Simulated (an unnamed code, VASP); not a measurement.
# Cross-check of MgF2 (Sellaite) between VASP and the unnamed code, part 2 of 2

Aim: how closely do two programs agree when they are given the same cell, functional and k mesh? The cell is taken from a series of runs on this material, whose earlier steps may have relaxed, scaled, displaced or heated it; both programs get it as it stands.

VASP 6.6.1 and the unnamed code.

So far. Step 2 (VASP: single point, HSE06): The run ends at a pressure of -3.93 GPa, with forces up to 0.045 eV/Å.

### 3. The unnamed code: single point, HSE06

Level of this step: the unnamed code beside VASP: Kohn-Sham DFT, plane waves, HSE06 (unnamed code).

The unnamed code runs on its default PAW (the set named soft_2) files.

The same cell, functional and mesh now go to the unnamed code, which takes its cutoff from its data sets.

Input file input.yaml:

```yaml
crystal:
  lattice:
    - [4.6976714937, 0.0, 0.0]
    - [0.0, 4.6976714937, 0.0]
    - [0.0, 0.0, 3.0929766889]
  atoms:
    - { symbol: Mg, position: [0.0, 0.0, 0.0] }
    - { symbol: Mg, position: [0.5, 0.5, 0.5] }
    - { symbol: F, position: [0.3035622336, 0.3035622336, 0.0] }
    - { symbol: F, position: [0.1964377664, 0.8035622336, 0.5] }
    - { symbol: F, position: [0.6964377664, 0.6964377664, 0.0] }
    - { symbol: F, position: [0.8035622336, 0.1964377664, 0.5] }
kpoints:
  mp_grid: { grid: [4, 4, 6] }
  band_path:
    path:
      - [0.0, 0.0, 0.0]
      - [0.0, 0.5, 0.0]
      - [0.5, 0.5, 0.0]
      - [0.0, 0.0, 0.5]
      - [0.0, 0.5, 0.5]
      - [0.5, 0.5, 0.5]
    npoints: 1
hamiltonian:
  xc: hse06
scf:
  occupations: { method: fixed }
  n_extra_bands: 6
output:
  eigenvalues: true
```

Launch:

```bash
$ dft run input.yaml --threads 3 --pin off --max-ram 92160MiB --backend cuda --events-out ev --progress --plain --runs-dir out --devices 1 --max-vram 13GiB
```

Numbers of over 12 decimals in the logs are rounded to 6 here.

Log:

```text
scf.n_extra_bands = 6 over 24 filled bands (N_el = 48.0): the run solves 30 bands
GPUs: using 1 of 1 available (devices: 1).
Engine: dft, x86_64-unknown-linux-gnu
Pseudopotentials: kind: paw
Pseudopotential: Mg, paw, valence charge 10, recommended cutoff 420 eV (normal), Mg.paw
Pseudopotential: F, paw, valence charge 7, recommended cutoff 420 eV (normal), F.paw
Functional definition: HSE06
  parameter a = 0.25
  parameter omega = 0.11/bohr
  exchange = pbe_x - a*pbe_x_sr(omega) + a*exact_x_sr(omega)
  correlation = pbe_c
davidson cushion auto → on  (no smearing: the cushion is to keep the highest requested band from converging to the state above it; pin scf.eigensolver.cushion to override)
device memory: the entry about to start is reckoned to put 0.8 GiB on a device that reports 44.9 GiB free (of which the cap on the GPU budget leaves the run 13.0 GiB)
GPU FFT provider: cuFFT
GPU libraries: cuBLAS 13.8.2, cuFFT 12.4.0, cuSOLVER 12.3.4
Crystal: 6 atoms, lattice volume = 68.256 Å³
Basis set: ecut = 420 eV, 1315 PW (Γ)
Bands: 30, of which v1, the nominal top of the filled ones, is band 24 counted from 1 (23 counted from 0)
Symmetry: 16 space group operations
Space group: P42/mnm (ITA 136), of the structure as read, at distance tolerance 4.1e-5 Å
k-points: 24 of 96
Non-local potential: Mg, projectors of the file, l = 0: 3, l = 1: 2, l = 2: 1
Non-local potential: F, projectors of the file, l = 0: 2, l = 1: 2, l = 2: 1
PAW form: soft (Blöchl's): semilocal exchange-correlation on the pseudo side does not see the compensation charge
PAW frozen core: Mg, regenerated for the run's functional, and the local potential with it (the file was generated under x = pbe(κ = 0.804, μ = 0.219515), c = pbe(β = 0.066725))
PAW frozen core: F, regenerated for the run's functional, and the local potential with it (the file was generated under x = pbe(κ = 0.804, μ = 0.219515), c = pbe(β = 0.066725))
PAW one-centre angular grid: Mg, 110 points (default); XC on 96 Gauss nodes
PAW one-centre angular grid: F, 110 points (default); XC on 64 Gauss nodes
Initial density: superposition of atomic densities (neutral atoms: chi_scale 0, normalization atom), corrected by the library's trained network
Initial wavefunctions: pseudopotential atomic-orbital guess
GPU buffer pool allocated for 24576 grid points (all kernels)
GPU transforms: local potential and band sums: pruned to the plane-wave sphere, on 32×32×24
Functional: x = pbe(κ = 0.804, μ = 0.219515), c = pbe(β = 0.066725), warm-up for x = pbe(κ = 0.804, μ = 0.219515) + 0.25 (exact − pbe) at short range (hse, ω = 0.207870 Å⁻¹), c = pbe(β = 0.066725); HSE06 as pw.x's `hse` composes it (authors' and Libxc's form: `xc: wpbeh`)
SCF iter   1: F=—  HF=-7091.112407 eV  |F-HF|=—  |Δ(HF+E_count)|=         —  Δρ=7.26e-4  dr2=2.18e-4  ethr=1.77e-3  ⟨swp⟩=2.0  Hψ=4899  notcnv=0
preconditioner: auto → none  [insulator: Δε(μ)=6.825 eV  Ē_g=19.303 eV  n_scr=18 (ndim 8)  ℏωp=25.4 eV  f_vac=0.103]
SCF iter   2: F=-7091.112949 eV  HF=-7091.112809 eV  |F-HF|=1.40e-4  |Δ(HF+E_count)|=   4.03e-4  Δρ=3.33e-4  dr2=4.33e-5  ethr=4.53e-7  ⟨swp⟩=5.2  Hψ=2220  notcnv=0  defer=9
SCF 1 stopped early in 2 iterations: F = -7091.112949 eV  dr2 = 4.33e-5
  greatest PAW one-centre occupation: 1.000 electrons in one spin orbital (limit 2), on the Mg atom at site 1 (counted from 0), in its partial waves of l = 0
device memory: the entry about to start is reckoned to put 1.3 GiB (of the 1.3 GiB reckoned in all, the device holds 0.1 GiB already) on a device that reports 45.1 GiB free (of which the cap on the GPU budget leaves the run 12.9 GiB)
GPU FFT provider: cuFFT
GPU libraries: cuBLAS 13.8.2, cuFFT 12.4.0, cuSOLVER 12.3.4
Initial density: handed on by an earlier stage of this run
Initial wavefunctions: those handed on with the density
GPU buffer pool allocated for 24576 grid points (all kernels)
GPU transforms: local potential and band sums: pruned to the plane-wave sphere, on 32×32×24
Functional: x = pbe(κ = 0.804, μ = 0.219515) + 0.25 (exact − pbe) at short range (hse, ω = 0.207870 Å⁻¹), c = pbe(β = 0.066725); HSE06 as pw.x's `hse` composes it (authors' and Libxc's form: `xc: wpbeh`)
Exchange kernel: α = 0.2500, screened, ω = 0.2079 Å⁻¹, Wigner–Seitz truncation, v(0) = 1043.7603 eV·Å³, q-mesh 4×4×6, nearest image of the exchange supercell L = 18.56 Å, pair-density grid 30×30×20, without the augmentation charges, whose exchange is taken in its separable form by FFT convolution over the k-point mesh (sized by the pseudopotential files, 32×32×24 at the most), smooth part of the exact exchange by density-matrix convolution in up to 2.00 GiB of GPU memory as planned if the GPU has room (build and FFT work areas not counted)
Frozen-core exchange: fock
SCF iter   1: F=—  HF=-7091.273317 eV  |F-HF|=—  |Δ(HF+E_count)|=         —  Δρ=8.30e-3  dr2=4.15e-2  ethr=9.03e-7  ⟨swp⟩=6.7  Hψ=3529  notcnv=0
preconditioner: auto → none  [insulator: Δε(μ)=9.185 eV  Ē_g=22.222 eV  n_scr=18 (ndim 8)  ℏωp=25.4 eV  f_vac=0.104]
SCF iter   2: F=—  HF=-7091.260900 eV  |F-HF|=—  |Δ(HF+E_count)|=   1.24e-2  Δρ=4.92e-3  dr2=4.99e-3  ethr=9.03e-7  ⟨swp⟩=4.1  Hψ=2740  notcnv=0
SCF iter   3: F=—  HF=-7091.269760 eV  |F-HF|=—  |Δ(HF+E_count)|=   8.86e-3  Δρ=2.02e-3  dr2=1.89e-3  ethr=9.03e-7  ⟨swp⟩=4.0  Hψ=2355  notcnv=0
SCF iter   4: F=—  HF=-7091.269178 eV  |F-HF|=—  |Δ(HF+E_count)|=   5.82e-4  Δρ=5.11e-4  dr2=1.40e-4  ethr=9.03e-7  ⟨swp⟩=3.0  Hψ=2059  notcnv=0
SCF iter   5: F=—  HF=-7091.269296 eV  |F-HF|=—  |Δ(HF+E_count)|=   1.18e-4  Δρ=2.85e-4  dr2=4.01e-5  ethr=2.46e-7  ⟨swp⟩=3.4  Hψ=1740  notcnv=0
iter 6 solved again at ethr=2.98e-10 eV; its pass at ethr=7.66e-8 eV (dr2=1.43e-7 eV) is discarded
SCF iter   6: F=-7091.269285 eV  HF=-7091.269285 eV  |F-HF|=1.46e-7  |Δ(HF+E_count)|=   1.18e-5  Δρ=2.45e-5  dr2=3.50e-6  ethr=2.98e-10  ⟨swp⟩=4.0  Hψ=4174  notcnv=0
SCF 2 stopped early in 6 iterations: F = -7091.269285 eV  dr2 = 3.50e-6
hybrid outer 1: dexx = +1.105e-2 eV, tail = 8.74e-5 eV
GPU FFT provider: cuFFT
GPU libraries: cuBLAS 13.8.2, cuFFT 12.4.0, cuSOLVER 12.3.4
GPU buffer pool allocated for 24576 grid points (all kernels)
GPU transforms: local potential and band sums: pruned to the plane-wave sphere, on 32×32×24
Exchange kernel: α = 0.2500, screened, ω = 0.2079 Å⁻¹, Wigner–Seitz truncation, v(0) = 1043.7603 eV·Å³, q-mesh 4×4×6, nearest image of the exchange supercell L = 18.56 Å, pair-density grid 30×30×20, without the augmentation charges, whose exchange is taken in its separable form by FFT convolution over the k-point mesh (sized by the pseudopotential files, 32×32×24 at the most), smooth part of the exact exchange by density-matrix convolution in up to 2.00 GiB of GPU memory as planned if the GPU has room (build and FFT work areas not counted)
Frozen-core exchange: fock
SCF iter   1: F=—  HF=-7091.269551 eV  |F-HF|=—  |Δ(HF+E_count)|=         —  Δρ=5.34e-5  dr2=1.35e-6  ethr=9.10e-7  ⟨swp⟩=2.7  Hψ=1618  notcnv=0
preconditioner: auto → none  [insulator: Δε(μ)=9.130 eV  Ē_g=22.156 eV  n_scr=18 (ndim 8)  ℏωp=25.4 eV  f_vac=0.122]
SCF iter   2: F=—  HF=-7091.269550 eV  |F-HF|=—  |Δ(HF+E_count)|=   3.62e-7  Δρ=2.56e-5  dr2=1.76e-7  ethr=2.43e-9  ⟨swp⟩=4.0  Hψ=2395  notcnv=0
SCF iter   3: F=-7091.269550 eV  HF=-7091.269550 eV  |F-HF|=5.68e-8  |Δ(HF+E_count)|=   1.20e-7  Δρ=1.38e-5  dr2=7.74e-8  ethr=3.16e-10  ⟨swp⟩=3.1  Hψ=2115  notcnv=0
SCF 3 converged in 3 iterations: F = -7091.269550 eV  dr2 = 7.74e-8
hybrid outer 2: dexx = +3.727e-7 eV, tail = 2.00e-7 eV, Δε = 2.43e-3 eV (about 2.32e-4 eV left of the loop's levels)
the search or the solves at the SCF's close seem to have found levels that the self-consistency loop had missed (the run counts 2). By its estimate they hold under 1e-12 electrons; where the run keeps them, the occupations were computed again with them
device memory: the entry about to start is reckoned to put 0.4 GiB on a device that reports 43.0 GiB free (of which the cap on the GPU budget leaves the run 13.0 GiB)
NSCF: frozen V_eff on 6 k-points
hybrid SCF converged: 2 outer / 9 inner (+2 warm-up), last move |dexx| = 3.73e-7 eV, tail = 2.00e-7 eV
Stability not checked: this state was not tested for a lower state beside it, because the functional holds exact exchange (a hybrid, or Hartree-Fock), whose exchange loop this test does not read (fock_operator; see scf.lower_state_search)
Free energy (F): -7091.269551 eV
Frozen-core exchange: fock
Harris-Foulkes:  -7091.269551 eV  (|F-HF|=5.68e-8)
Internal energy: -7091.269551 eV  (E = F + TS)
E sigma→0 (E₀):  -7091.269551 eV
Fermi energy:    0.239391 eV
--- Per-component energies (eV) ---
  E_band       = -976.005857
  E_kinetic    = 992.729882
  E_local      = -5394.449775  (includes V_loc(G=0)·N_el)
  E_nonlocal   = 476.924008
  E_hartree    = 1951.076914
  E_xc         = -305.164342
  E_vxc        = -388.156642  (∫ρ·V_xc dr)
  E_exx        = -210.659632  (= α·E_x^exact, valence–valence)
  E_paw        = -1253.434778  (= ΣΔE_a)
  E_vpaw       = -143.907941  (= ΣTr[D̂ρ^β])
  E_aug_tail   = 0.008401  (compensation charges beyond the density's cutoff)
  E_ewald      = -3348.109675
  E_core_change = -0.190554  (= ΣΔE_core)
  E_smearing   = -0.000000  (= −TS)
  E_closure    = 0.000000  (closes the sum)
  Σ components = -7091.269551   (vs F -7091.269551, Δ=9.09e-13)
--- Band table (eV; the first three rows and the last of 24) ---
  k-point 0: bands = [... 20 lower, -0.4242, -0.0428, -0.0428, 0.2394, 9.3687, 14.6311, 14.6311, 16.1345, ... 2 higher]
  k-point 1: bands = [... 20 lower, -0.8826, -0.1350, -0.1350, 0.1099, 10.1573, 15.2441, 15.2441, 16.4430, ... 2 higher]
  k-point 2: bands = [... 20 lower, -1.2798, -0.3827, -0.3827, -0.2743, 12.0107, 16.0230, 16.5884, 16.5884, ... 2 higher]
  k-point 23: bands = [... 20 lower, -0.3611, -0.3611, -0.2186, -0.2186, 15.6517, 15.6517, 15.6730, 15.6730, ... 2 higher]
```

Wall time 32 s (1 × NVIDIA H100 80GB HBM3 (shared by up to 6 runs) with 3 threads of AMD EPYC 7R13 (Zen 3), shared host); peak memory 1.3 GiB.

Reading the cycles: dr2 is the Hartree energy of the density residual (eV), the measure of convergence; HF is the Harris–Foulkes estimate of the energy, which meets the free energy F at convergence.

### 4. Comparison

Known differences besides the potentials themselves: exact exchange at q = 0 is treated differently, which shows on coarse meshes; VASP keeps PBE cores, the unnamed code makes them for the functional; fixed occupations in the unnamed code, narrow Gaussian smearing in VASP; the data sets hold 48 valence electrons in the unnamed code (on its default PAW (the set named soft_2) files) and 32 in VASP; the cutoff is 420 eV in the unnamed code and 520 eV in VASP; VASP takes a coarser grid for exact exchange (PRECFOCK = Fast). Total energies have different zeros and are not compared.

Compared:

```
              quantity  unnamed  VASP  difference
gap on the k mesh (eV)   9.129  9.066      +0.064
```

A gap on the mesh is an upper bound, since the band edges may lie between its points.

### 5. Outcome

```
difference in gap on the k mesh (single point, HSE06) : 0.064 eV
```

**Reading.** The difference in gap on the k mesh is 0.064 eV (single point, HSE06), within the 0.08 eV picked in this series as the mark of a large difference. The data sets hold unlike numbers of valence electrons (48 in the unnamed code and 32 in VASP), so part of the differences may come from the potentials. How closely two codes agree says nothing of how well the functional describes the real material.

[Lines on the potential files, build, host, timing and source positions are cut from VASP's logs without a mark.]

[Logs are printed without paths, hosts, clocks, repeated set-up lines and the standing remarks that a program may print on its own settings, such as how far it seeks lower states.]

[Hosts, paths, dates, database ids (printed as entryN), source tags and the programs' standing remarks are cut or masked in the printed files.]

[VASP runs that did not converge can be left out without a line of their own.]
